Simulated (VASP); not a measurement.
# LaIn3 (Pm-3m) in VASP: a series of runs

The runs below take LaIn3 through single point, with r2SCAN.

All numbers are computed with VASP 6.6.1; they aren't measurements. Logs are shortened: lines on timing, memory, paths and dates and some standing lists are left out, and cuts for length are marked.

### Step 1. The cell of the first run

Symmetry: Pm-3m, No. 221, cubic system. The conventional cell has a = 4.742 Å, b = 4.742 Å, c = 4.742 Å, α = 90.00°, β = 90.00°, γ = 90.00°. Within 4.4 Å of La (site symmetry m-3m) lie 12 In at 3.35 Å. Within 4.4 Å of In (site symmetry 4/mmm) lie 4 La at 3.35 Å and 8 In at 3.35 Å.

### Step 2. Single point, r2SCAN

POSCAR

```
LaIn3
1.0
    4.7420084305      0.0000000000      0.0000000000
    0.0000000000      4.7420084305      0.0000000000
    0.0000000000      0.0000000000      4.7420084305
La In
1 3
Direct
    0.0000000000      0.0000000000      0.0000000000
    0.5000000000      0.0000000000      0.5000000000
    0.0000000000      0.5000000000      0.5000000000
    0.5000000000      0.5000000000      0.0000000000
```

INCAR.step1

```
PREC     = Accurate       # precision mode
ENCUT    = 520            # plane-wave cutoff, eV
ISMEAR   = 1              # smearing method
SIGMA    = 0.1            # smearing width, eV
LREAL    = False          # projectors in reciprocal space
LASPH    = True           # aspherical terms in the spheres
NELM     = 80             # most SCF steps
NBANDS   = 33             # bands
GGA      = PE             # functional
ALGO     = Normal         # electronic algorithm
EDIFF    = 1E-4           # SCF threshold, eV
LWAVE    = True           # write WAVECAR
LCHARG   = False          # write CHGCAR
```

INCAR.step2

```
PREC     = Accurate       # precision mode
ENCUT    = 520            # plane-wave cutoff, eV
EDIFF    = 1E-6           # SCF threshold, eV
ISMEAR   = 1              # smearing method
SIGMA    = 0.1            # smearing width, eV
LREAL    = False          # projectors in reciprocal space
LASPH    = True           # aspherical terms in the spheres
NELM     = 80             # most SCF steps
ALGO     = Normal         # electronic algorithm
ISIF     = 2              # what is computed and relaxed
LWAVE    = False          # write WAVECAR
LCHARG   = True           # write CHGCAR
METAGGA  = R2SCAN         # meta-GGA
LMIXTAU  = True         
LELF     = True           # ELF
LVHAR    = True         
NBANDS   = 33             # bands
ISTART   = 1
```

KPOINTS

```
regular mesh
0
Gamma
  5 5 5
```

Potentials or basis: VASP PAW PBE potentials, release 64 (La, In_d).

The run is started by

```
$ cat potpaw_PBE.64/La/POTCAR potpaw_PBE.64/In_d/POTCAR > POTCAR
$ cp INCAR.step1 INCAR
$ mpirun -np 1 vasp_std > vasp.out
$ cp INCAR.step2 INCAR
$ mpirun -np 1 vasp_std > vasp.out
```

OUTCAR:

```text
PREC = Accurate
   ENCUT = 520
   EDIFF = 1E-6
   ISMEAR = 1
   LREAL = False
   LASPH = True
   NELM = 80
   ISIF = 2
   METAGGA = R2SCAN
   ISTART = 1

 ion  position               nearest neighbor table
   1  0.000  0.000  0.000-   2 3.35   3 3.35   4 3.35   2 3.35   3 3.35   3 3.35   4 3.35   3 3.35
                             2 3.35   4 3.35   2 3.35   4 3.35
   2  0.500  0.000  0.500-   1 3.35   3 3.35   4 3.35   1 3.35   4 3.35   3 3.35   4 3.35   4 3.35
                             1 3.35   3 3.35   1 3.35   3 3.35
   3  0.000  0.500  0.500-   1 3.35   2 3.35   4 3.35   1 3.35   4 3.35   1 3.35   2 3.35   1 3.35
                             2 3.35   4 3.35   4 3.35   2 3.35
   4  0.500  0.500  0.000-   1 3.35   2 3.35   3 3.35   2 3.35   3 3.35   1 3.35   2 3.35   2 3.35
                             1 3.35   3 3.35   3 3.35   1 3.35

  LATTYP: Found a simple cubic cell.
 ALAT       =     4.7420084305

  Lattice vectors:

 A1 = (   4.7420084305,   0.0000000000,   0.0000000000)
 A2 = (   0.0000000000,   4.7420084305,   0.0000000000)
 A3 = (   0.0000000000,   0.0000000000,   4.7420084305)

Analysis of symmetry for initial positions (statically):
=====================================================================
 Subroutine PRICEL returns:
 Original cell was already a primitive cell.

 Routine SETGRP: Setting up the symmetry group for a
 simple cubic supercell.

 Subroutine GETGRP returns: Found 48 space group operations
 (whereof 48 operations were pure point group operations)
 out of a pool of 48 trial point group operations.

The static configuration has the point symmetry O_h .

Analysis of symmetry for dynamics (positions and initial velocities):
=====================================================================
 Subroutine PRICEL returns:
 Original cell was already a primitive cell.

 Routine SETGRP: Setting up the symmetry group for a
 simple cubic supercell.

 Subroutine GETGRP returns: Found 48 space group operations
 (whereof 48 operations were pure point group operations)
 out of a pool of 48 trial point group operations.

The dynamic configuration has the point symmetry O_h .

 Subroutine INISYM returns: Found 48 space group operations
 (whereof 48 operations are pure point group operations),
 and found     1 'primitive' translations
[... 79 lines left out ...]
   LNONCOLLINEAR =      F non collinear calculations
   LSORBIT =      F    spin-orbit coupling
   LASPH  =      T    aspherical Exc in radial PAW
   ENCUT  =  520.0 eV  38.22 Ry    6.18 a.u.   8.82  8.82  8.82*2*pi/ulx,y,z
   NELM   =     80;   NELMIN=  2; NELMDL=  0     # of ELM steps
   EDIFF  = 0.1E-05   stopping-criterion for ELM
   LREAL  =      F    real-space projection
   EDIFFG = 0.1E-04   stopping-criterion for IOM
   NSW    =      0    number of steps for IOM
   IBRION =     -1    ionic relax: 0-MD 1-quasi-New 2-CG
   NFREE  =      0    steps in history (QN), initial steepest desc. (CG)
   ISIF   =      2    stress and relaxation
   ISYM   =      2    0-nonsym 1-usesym 2-fastsym
   POTIM  = 0.5000    time-step for ionic-motion
   TEBEG  =    0.0;   TEEND  =   0.0 temperature during run
   PSTRESS=    0.0 pullay stress
   NELECT =      50.0000    total number of electrons
   NUPDOWN=      -1.0000    fix difference up-down
   EMIN   =  10.00;   EMAX   =-10.00  energy-range for DOS
   EFERMI =   0.00;   METHOD = LEGACY
   ISMEAR =     1;   SIGMA  =   0.10  broadening in eV -4-tet -1-fermi 0-gaus
   EFERMI_NEDOS =   21; number of points for ismear=-14 and -15
   IALGO  =     38    algorithm
   IMIX   =      4    mixing-type and parameters
     AMIX     =   0.40;   BMIX     =  1.00
     AMIX_MAG =   1.60;   BMIX_MAG =  1.00
  volume/ion in A,a.u.               =      26.66       179.90
  Fermi-wavevector in a.u.,A,eV,Ry     =   1.271850  2.403448 22.008812  1.617602
  Thomas-Fermi vector in A             =   2.404760
   LORBIT       =      0    0 simple, 1 ext, 2 COOP (PROOUT), +10 PAW based schemes
   METAGGA = R2SCAN    functional components
   LHFCALC =     F    Hartree Fock is set to
   AEXX    =    0.0000 exact exchange contribution
   IVDW    =     0    specifies the selected vdW correction
   LEPSILON=     F    determine dielectric tensor
   LRPA    =     F    only Hartree local field effects (RPA)
 non-spin polarized calculation
 Methfessel and Paxton  Order N= 1 SIGMA  =   0.10
  energy-cutoff  :      520.00
  volume of cell :      106.63
 maximum number of plane-waves:      2899
 NGX is ok and might be reduce to    36
   NGX = 17   NGY = 17   NGZ = 17

 number of electron      50.0000048 magnetization

 Free energy of the ion-electron system (eV)
  ---------------------------------------------------
  ext. energy  EPLUGINS =         0.00000000
  ---------------------------------------------------
  free energy    TOTEN  =       -99.83909781 eV

  energy without entropy =      -99.83978106  energy(sigma->0) =      -99.83932556

 E-fermi :   8.1763     XC(G=0): -11.2236

 val. band max:        8.0875334914   @ k =   0.4000   0.4000   0.2000
 cond. band min:       8.2220674495   @ k =   0.4000   0.2000   0.0000
 fundamental gap:      0.1345339582
 Fermi energy:         8.1763087780

 k-point     1 :       0.0000    0.0000    0.0000
  band No.  band energies     occupation
      1     -25.4516      2.00000
      2      -8.8062      2.00000
      3      -8.8062      2.00000
      4      -8.8062      2.00000
      5      -6.8790      2.00000
      6      -6.8790      2.00000
[... 349 lines left out ...]
     32      10.8306      0.00000
     33      10.9786      0.00000

------------------------ aborting loop because EDIFF is reached ----------------------------------------

  FORCE on cell =-STRESS in cart. coord.  units (eV):
  Direction    XX          YY          ZZ          XY          YZ          ZX
  --------------------------------------------------------------------------------------
  -------------------------------------------------------------------------------------
  Total        0.2971817      0.2971817      0.2971817     -0.0000000      0.0000000      0.0000000
  in kB        4.4652488      4.4652488      4.4652488     -0.0000000      0.0000000      0.0000000
  external PRESSURE =       4.4652488 kB  Pullay stress =       0.0000000 kB

 VOLUME and BASIS-vectors are now :
 -----------------------------------------------------------------------------
  energy-cutoff  :      520.00
  volume of cell :      106.63
      direct lattice vectors                 reciprocal lattice vectors
     4.742008431  0.000000000  0.000000000     0.210881110  0.000000000  0.000000000
     0.000000000  4.742008431  0.000000000     0.000000000  0.210881110  0.000000000
     0.000000000  0.000000000  4.742008431     0.000000000  0.000000000  0.210881110

 POSITION                                       TOTAL-FORCE (eV/Angst)
 -----------------------------------------------------------------------------------
      0.00000      0.00000      0.00000         0.000000      0.000000      0.000000
      2.37100      0.00000      2.37100         0.000000      0.000000      0.000000
      0.00000      2.37100      2.37100         0.000000      0.000000      0.000000
      2.37100      2.37100      0.00000         0.000000      0.000000      0.000000
 -----------------------------------------------------------------------------------
    total drift:                               -0.000000      0.000000      0.000000

  FREE ENERGIE OF THE ION-ELECTRON SYSTEM (eV)
  ---------------------------------------------------
  free  energy   TOTEN  =       -99.8390978088 eV

  energy  without entropy=      -99.8397810561  energy(sigma->0) =      -99.83932556
```

OSZICAR.step1:

```text
N       E                     dE             d eps       ncg     rms          rms(c)
DAV:   1     0.499790622193E+03    0.49979E+03   -0.21500E+04   660   0.226E+03
DAV:   2     0.725850930624E+02   -0.42721E+03   -0.40648E+03   668   0.430E+02
DAV:   3    -0.860732164167E+01   -0.81192E+02   -0.79516E+02   780   0.210E+02
DAV:   4    -0.146849241218E+02   -0.60776E+01   -0.59359E+01  1060   0.590E+01
DAV:   5    -0.150485394826E+02   -0.36362E+00   -0.36039E+00  1168   0.114E+01    0.628E+00
DAV:   6    -0.145365979524E+02    0.51194E+00   -0.23598E+00  1038   0.130E+01    0.286E+00
DAV:   7    -0.145138857291E+02    0.22712E-01   -0.24184E-01   972   0.392E+00    0.122E+00
DAV:   8    -0.145097678212E+02    0.41179E-02   -0.43287E-02  1139   0.157E+00    0.371E-01
DAV:   9    -0.145094780374E+02    0.28978E-03   -0.32217E-03  1032   0.418E-01    0.993E-02
DAV:  10    -0.145095083234E+02   -0.30286E-04   -0.41343E-04   805   0.152E-01
   1 F= -.14509508E+02 E0= -.14508502E+02  d E =-.301940E-02
```

Wall time 2.3 min (1 thread of Intel Xeon 8481C, shared host); peak memory 0.24 GiB.

Results:

* Free energy: -99.8391 eV
* Pressure: 0.4 GPa
* Band gap on the k mesh: zero (bands 25 and 26 overlap by 1.44 eV)

Levels at points of the mesh, in eV from the Fermi level:
```
           k point  band 22  band 23  band 24  band 25  band 26  band 27  band 28  band 29
(0.00, 0.00, 0.00)    -2.96    -1.10    -1.10    -1.10     1.97     1.97     1.97     2.52
```

Caveat: the PAW data sets were made with another functional, which shifts forces and pressure a little; spin-orbit coupling is left out, which moves the levels of the heavy elements.

### Step 3. Single point, r2SCAN

This run uses another cell than the first one, of 28.29 Å³/atom.

POSCAR

```
LaIn3
1.0
    4.8368736518      0.0000000000      0.0000000000
    0.0000000000      4.8368736518      0.0000000000
    0.0000000000      0.0000000000      4.8368736518
La In
1 3
Direct
    0.0000000000      0.0000000000      0.0000000000
    0.5000000000      0.0000000000      0.5000000000
    0.0000000000      0.5000000000      0.5000000000
    0.5000000000      0.5000000000      0.0000000000
```

INCAR.step1

```
  PREC = Accurate
  ENCUT = 520
  ISMEAR = 1
  SIGMA = 0.1
  LREAL = F
  LASPH = T
  NELM = 100
  NBANDS = 33
  GGA = PE
  ALGO = Normal
  EDIFF = 1E-4
  LWAVE = T
  LCHARG = F
```

INCAR.step2

```
  PREC = Accurate
  ENCUT = 520
  EDIFF = 1E-6
  ISMEAR = 1
  SIGMA = 0.1
  LREAL = F
  LASPH = T
  NELM = 100
  ALGO = Normal
  ISIF = 2
  LWAVE = F
  LCHARG = F
  METAGGA = R2SCAN
  LMIXTAU = T
  NBANDS = 33
  ISTART = 1
```

KPOINTS is that of step 2.

Potentials or basis: VASP PAW PBE potentials, release 64 (La, In_d).

The run is started by

```
$ cat potpaw_PBE.64/La/POTCAR potpaw_PBE.64/In_d/POTCAR > POTCAR
$ cp INCAR.step1 INCAR
$ mpirun -np 1 vasp_std > vasp.out
$ cp INCAR.step2 INCAR
$ mpirun -np 1 vasp_std > vasp.out
```

Run time: 64 s. Hardware: 1 thread of Intel Xeon 8481C, shared host; peak memory 0.24 GiB.

It converged, with:

* Free energy: -99.7990 eV
* Pressure: -2.3 GPa
* Band gap on the k mesh: zero (bands 25 and 26 overlap by 1.38 eV)

Levels at points of the mesh, in eV from the Fermi level:
```tsv
k point	band 21	band 22	band 23	band 24	band 25	band 26	band 27	band 28	band 29	band 30
(0.00, 0.00, 0.00)	-2.93	-2.93	-1.00	-1.00	-1.00	1.91	1.91	1.91	2.45	2.45
```

Caveat: the PAW data sets were made with another functional, which shifts forces and pressure a little; spin-orbit coupling is left out, which moves the levels of the heavy elements.

The gap in the log of VASP goes by the Fermi energy; the results here count the filled bands.